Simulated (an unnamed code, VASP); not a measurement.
# SnSe: VASP beside the unnamed code, part 2 of 2

Wanted: the spread between two codes on one cell, functional and k mesh. The two relaxations start from unlike cells of this crystal (the structure described is the unnamed code's start), so only their ends are compared.

VASP 6.6.1 and the unnamed code.

So far: Set-up; VASP: relaxation of cell and atoms, PBE with D4.

### 3. The unnamed code: relaxation of cell and atoms, PBE with D4

Level of this step: the unnamed code beside VASP: Kohn-Sham DFT, plane waves, PBE with D4 (unnamed code).

The unnamed code runs on its default PAW (the set named soft_2) files.

Its own start cell and the same functional, mesh and smearing now go to the unnamed code, which takes its cutoff from its data sets.

File input.yaml:

```yaml
crystal:
  lattice:
    - [11.37, 0.0, 0.0]
    - [0.0, 4.186, 0.0]
    - [0.0, 0.0, 4.439]
  atoms:
    - { symbol: Sn, position: [0.1187, 0.25, 0.0988] }
    - { symbol: Sn, position: [0.3813, 0.75, 0.5988] }
    - { symbol: Sn, position: [0.6187, 0.25, 0.4012] }
    - { symbol: Sn, position: [0.8813, 0.75, 0.9012] }
    - { symbol: Se, position: [0.8555, 0.25, 0.4828] }
    - { symbol: Se, position: [0.6445, 0.75, 0.9828] }
    - { symbol: Se, position: [0.3555, 0.25, 0.0172] }
    - { symbol: Se, position: [0.1445, 0.75, 0.5172] }
kpoints:
  mp_grid: { grid: [2, 6, 6] }
hamiltonian:
  xc: pbe
  dispersion: d4
scf:
  occupations: { method: gaussian, width: 0.02 }
output:
  forces: true
  stress: true
  eigenvalues: true
relax:
  adjacent_minimum: "off"
  f_tol: 0.005
  max_steps: 60
  cell: { stress_tol: 0.03 }
```

Run with:

```bash
$ dft run input.yaml --threads 8 --pin off --max-ram 16384MiB --backend cpu --events-out ev --progress --plain --runs-dir out
```

Numbers of over 12 decimals in the logs are rounded to 6 here.

Output:

```text
Engine: dft, aarch64-unknown-linux-gnu
Pseudopotentials: kind: paw
Pseudopotential: Sn, paw, valence charge 14, recommended cutoff 420 eV (normal), Sn.paw
Pseudopotential: Se, paw, valence charge 16, recommended cutoff 420 eV (normal), Se.paw
Functional definition: PBE
  parameter kappa = 0.804
  parameter beta = 0.066725
  exchange = pbe_x(kappa = kappa, mu = beta*pi^2/3)
  correlation = pbe_c(beta = beta)
Crystal: 8 atoms, lattice volume = 211.273 Å³
Basis set: ecut = 420 eV, 4127 PW (Γ), exchange–correlation on 160×60×60 points (8 copies of the dense FFT grid, shifted against one another)
Bands: 72, of which v1, the nominal top of the filled ones, is band 60 counted from 1 (59 counted from 0)
Symmetry: 8 space group operations
Space group: Pnma (ITA 62), of the structure as read, at distance tolerance 6.0e-5 Å
k-points: 32 of 72
Non-local potential: Sn, projectors of the file, l = 0: 2, l = 1: 2, l = 2: 2, l = 3: 2
Non-local potential: Se, projectors of the file, l = 0: 2, l = 1: 2, l = 2: 3, l = 3: 1
PAW form: soft (Blöchl's): semilocal exchange-correlation on the pseudo side does not see the compensation charge
PAW one-centre angular grid: Sn, 590 points (default); XC on 64 Gauss nodes
PAW one-centre angular grid: Se, 590 points (default); XC on 64 Gauss nodes
Initial density: superposition of atomic densities (neutral atoms: chi_scale 0, normalization atom), corrected by the library's trained network
Initial wavefunctions: pseudopotential atomic-orbital guess
Functional: x = pbe(κ = 0.804, μ = 0.219515), c = pbe(β = 0.066725)
SCF iter   1: F=—  HF=-45979.741140 eV  |F-HF|=—  |Δ(HF+E_count)|=         —  Δρ=1.33e-3  dr2=4.09e-3  ethr=1.77e-3  ⟨swp⟩=6.5  Hψ=8685  notcnv=0  defer=6
preconditioner: auto → Resta (q_TF=auto, 2.483 Å⁻¹)  ε∞=2.9  [insulator: Δε(μ)=0.576 eV  Ē_g=16.779 eV  σ=0.020 eV  W_gap=1.00  n_scr=56 (ndim 8)  ℏωp=22.8 eV  f_vac=0.001  D(μ)=0.00/eV (n_scr^D=0)  ε∞_Penn≈2.9]
SCF iter   2: F=—  HF=-45979.738392 eV  |F-HF|=—  |Δ(HF+E_count)|=   2.75e-3  Δρ=6.70e-4  dr2=8.24e-4  ethr=3.41e-6  ⟨swp⟩=2.2  Hψ=4764  notcnv=0  defer=184
SCF iter   3: F=—  HF=-45979.738726 eV  |F-HF|=—  |Δ(HF+E_count)|=   3.34e-4  Δρ=2.60e-4  dr2=9.68e-5  ethr=6.87e-7  ⟨swp⟩=2.0  Hψ=3396  notcnv=0  defer=184
SCF iter   4: F=—  HF=-45979.738889 eV  |F-HF|=—  |Δ(HF+E_count)|=   1.63e-4  Δρ=9.57e-5  dr2=1.45e-5  ethr=8.07e-8  ⟨swp⟩=2.0  Hψ=4036  notcnv=0  defer=184
SCF iter   5: F=—  HF=-45979.738899 eV  |F-HF|=—  |Δ(HF+E_count)|=   9.59e-6  Δρ=1.82e-5  dr2=7.14e-7  ethr=1.21e-8  ⟨swp⟩=2.0  Hψ=3396  notcnv=0  defer=184
SCF iter   6: F=-45979.738899 eV  HF=-45979.738899 eV  |F-HF|=9.63e-8  |Δ(HF+E_count)|=   1.14e-7  Δρ=7.48e-6  dr2=8.77e-8  ethr=8.33e-11  ⟨swp⟩=9.8  Hψ=11211  notcnv=0
WARN: dispersion: an atom stands within reach of a switch of its C6 between two reference coordination numbers of its element: through that C6 alone, e_disp changes by 0.025 eV or more while the distances to its neighbours run over a stretch of 0.05 Å that contains this geometry (sites counted from 0 in the run's list of atoms or, in a supercell that it derives, in that cell's: here a list of 8) — site 0 (Sn): coordination number 3.606 (about 3.27 to 3.94 with every neighbour 0.05 Å farther or nearer), switch near 3.238 between the references 3.705 (weight 0.98) and 2.770 (weight 0.02), e_disp changing by some 0.04 eV; [rest of the remark cut]
SCF 1 converged in 6 iterations: F = -45979.738899 eV  dr2 = 8.77e-8
  greatest PAW one-centre occupation: 1.000 electrons in one spin orbital (limit 2), on the Se atom at site 6 (counted from 0), in its partial waves of l = 2
[...]
SCF 12 converged in 7 iterations: F = -45979.960234 eV  dr2 = 1.41e-11
relax step  12: F+E_penalty+E_count = -45979.96023384 eV  Δ(F+E_penalty+E_count) = -2.047e-3 eV  max|allowed force component| = 2.929e-3 eV/Å  Δτ_max = 0.0000 Å  P = +0.005 GPa  Ω = 223.176 Å³  stress off target by 6.95e-3 GPa  SCF on the basis re-selected at this cell (its energy is not comparable with the rows above)  (7 SCF iters)
basis re-selected at this cell: Δ(F+E_penalty+E_count) = -2.047e-3 eV, ΔP = -0.003 GPa vs the last step (what re-selecting the basis moved, of the pressure what is left beyond the Pulay correction that the steps carried, after the strain that the cell walked since its last selection, with what the two solves' SCF thresholds leave and, on support functions, any second-order correction that the steps lacked; it is no measure of the basis error at this ecutwfc). The dense FFT grid was sized anew with the basis: this SCF ran on 80×30×32 points, the steps before it on 80×30×30, so part of this shift can come from that change (see relax.cell in the input reference). [rest of the remark cut]
dispersion: the relaxed geometry stands within reach of a switch of an atom's C6, across which e_disp changes (each atom's share, over what another start of this relaxation can change, counted as every distance, since the cell relaxes too: site 0 (Sn), some 0.05 eV, crossed with nearer neighbours; site 1 (Sn), some 0.05 eV, crossed with nearer neighbours; site 2 (Sn), some 0.05 eV, crossed with nearer neighbours; site 3 (Sn), some 0.05 eV, crossed with nearer neighbours; some 0.20 eV in sum): a start on the other side of the switch can end at another minimum, lower or higher, and the walk did not compare the two: [rest of the remark cut]
SCF converged after 7 iterations
Free energy (F): -45979.960234 eV
Harris-Foulkes:  -45979.960234 eV  (|F-HF|=7.28e-12)
Internal energy: -45979.960234 eV  (E = F + TS)
E sigma→0 (E₀):  -45979.960234 eV
Fermi energy:    8.733602 eV
--- Per-component energies (eV) ---
  E_band       = -1945.942156
  E_kinetic    = 1214.363731
  E_local      = -13662.818229  (includes V_loc(G=0)·N_el)
  E_nonlocal   = -2514.018211
  E_hartree    = 7160.895453
  E_xc         = -1949.115540
  E_vxc        = -778.051251  (∫ρ·V_xc dr)
  E_paw        = -24179.338500  (= ΣΔE_a)
  E_vpaw       = -527.207027  (= ΣTr[D̂ρ^β])
  E_aug_tail   = -0.002337  (compensation charges beyond the density's cutoff)
  E_ewald      = -12046.600447
  E_disp       = -3.326153  (pairwise vdW)
  E_smearing   = -0.000000  (= −TS)
  E_closure    = 0.000000  (closes the sum)
  Σ components = -45979.960234   (vs F -45979.960234, Δ=0.00e0)
--- Forces (eV/Å), atoms counted from 1 ---
  atom   1  Sn     0.00017855     0.00000000     0.00205543
  atom   2  Sn    -0.00017855     0.00000000     0.00205543
  atom   3  Sn     0.00017855     0.00000000    -0.00205543
  atom   4  Sn    -0.00017855     0.00000000    -0.00205543
  atom   5  Se     0.00067815     0.00000000     0.00292866
  atom   6  Se    -0.00067815     0.00000000     0.00292866
  atom   7  Se     0.00067815     0.00000000    -0.00292866
  atom   8  Se    -0.00067815     0.00000000    -0.00292866
  max |Σ_I F_I| component: 8.67e-19 eV/Å
--- Stress (GPa, compression-positive) ---
        0.006949       0.000000       0.000000
        0.000000       0.005823       0.000000
        0.000000       0.000000       0.002099
  P = ⅓ Tr σ = 0.0050 GPa (0.050 kbar)
--- Band table (eV; the first three rows and the last of 32) ---
  k-point 0: bands = [... 56 lower, 6.8056, 7.1874, 7.6902, 7.8628, 9.2176, 11.2452, 11.3213, 11.3852, ... 8 higher]
  k-point 1: bands = [... 56 lower, 6.8610, 7.4442, 7.6648, 7.8747, 9.2446, 10.4499, 11.2235, 11.3282, ... 8 higher]
  k-point 2: bands = [... 56 lower, 7.2790, 7.6879, 7.8838, 8.4160, 9.3453, 9.7524, 9.9488, 10.4053, ... 8 higher]
  k-point 31: bands = [... 56 lower, 6.8697, 6.8697, 6.8697, 6.8697, 10.9828, 10.9828, 10.9828, 10.9828, ... 8 higher]
--- Relaxed structure (11 steps of the walk, 11 accepted, 1 SCFs on fresh bases) ---
  F+E_penalty+E_count = -45979.96023384 eV   max|allowed force component| = 2.929e-3 eV/Å   (the final SCF, on the basis selected at the relaxed cell)
  cell:  # Å, volume = 223.1760 Å³
    - [11.776815, 0.0, 0.0]
    - [0.0, 4.196704, 0.0]
    - [0.0, 0.0, 4.515558]
  atoms:
    - { symbol: Sn, position: [0.124227, 0.25, 0.115417] }
    - { symbol: Sn, position: [0.375773, 0.75, 0.615417] }
    - { symbol: Sn, position: [0.624227, 0.25, 0.384583] }
    - { symbol: Sn, position: [0.875773, 0.75, 0.884583] }
    - { symbol: Se, position: [0.856459, 0.25, 0.474273] }
    - { symbol: Se, position: [0.643541, 0.75, 0.974273] }
    - { symbol: Se, position: [0.356459, 0.25, 0.025727] }
    - { symbol: Se, position: [0.143541, 0.75, 0.525727] }
```

The job ended after 61 s (8 threads of Arm Neoverse V2, shared host; peak memory 1.2 GiB).

Reading the cycles: dr2 is the Hartree energy of the density residual (eV), the measure of convergence; HF is the Harris–Foulkes estimate of the energy, which meets the free energy F at convergence.

### 4. Side by side

Known differences besides the potentials themselves: the data sets hold 120 valence electrons in the unnamed code (on its default PAW (the set named soft_2) files) and 80 in VASP; the cutoff is 420 eV in the unnamed code and 500 eV in VASP; the unnamed code adds a Pulay correction to the stress that steers its cell, VASP none. Total energies have different zeros and are not compared.

The two programs side by side:

```csv
quantity,unnamed code,VASP,difference
volume (Å³),223.18,223.23,-0.02 %
"edge a after relaxation, in the typed setting (Å)",11.777,11.778,-0.01 %
"edge b after relaxation, in the typed setting (Å)",4.197,4.202,-0.11 %
"edge c after relaxation, in the typed setting (Å)",4.516,4.511,+0.10 %
```

### 5. Outcome

* difference in edge b after relaxation, in the typed setting (relaxation of cell and atoms, PBE with D4): -0.11 %

What this shows: The difference in edge b after relaxation, in the typed setting is -0.11 % (relaxation of cell and atoms, PBE with D4), within the 1.2 % picked in this series as the mark of a large difference, as far as the stopping tolerances let one tell. The data sets hold unlike numbers of valence electrons (120 in the unnamed code and 80 in VASP), so part of the differences may come from the potentials. How closely two codes agree says nothing of how well the functional describes the real material.

[Lines on the potential files, build, host, timing and source positions are cut from VASP's logs without a mark.]

[Logs are printed without paths, hosts, clocks, repeated set-up lines and the standing remarks that a program may print on its own settings, such as how far it seeks lower states.]

[Hosts, paths, dates, database ids (printed as entryN), source tags and the programs' standing remarks are cut or masked in the printed files.]

[VASP runs that did not converge can be left out without a line of their own.]
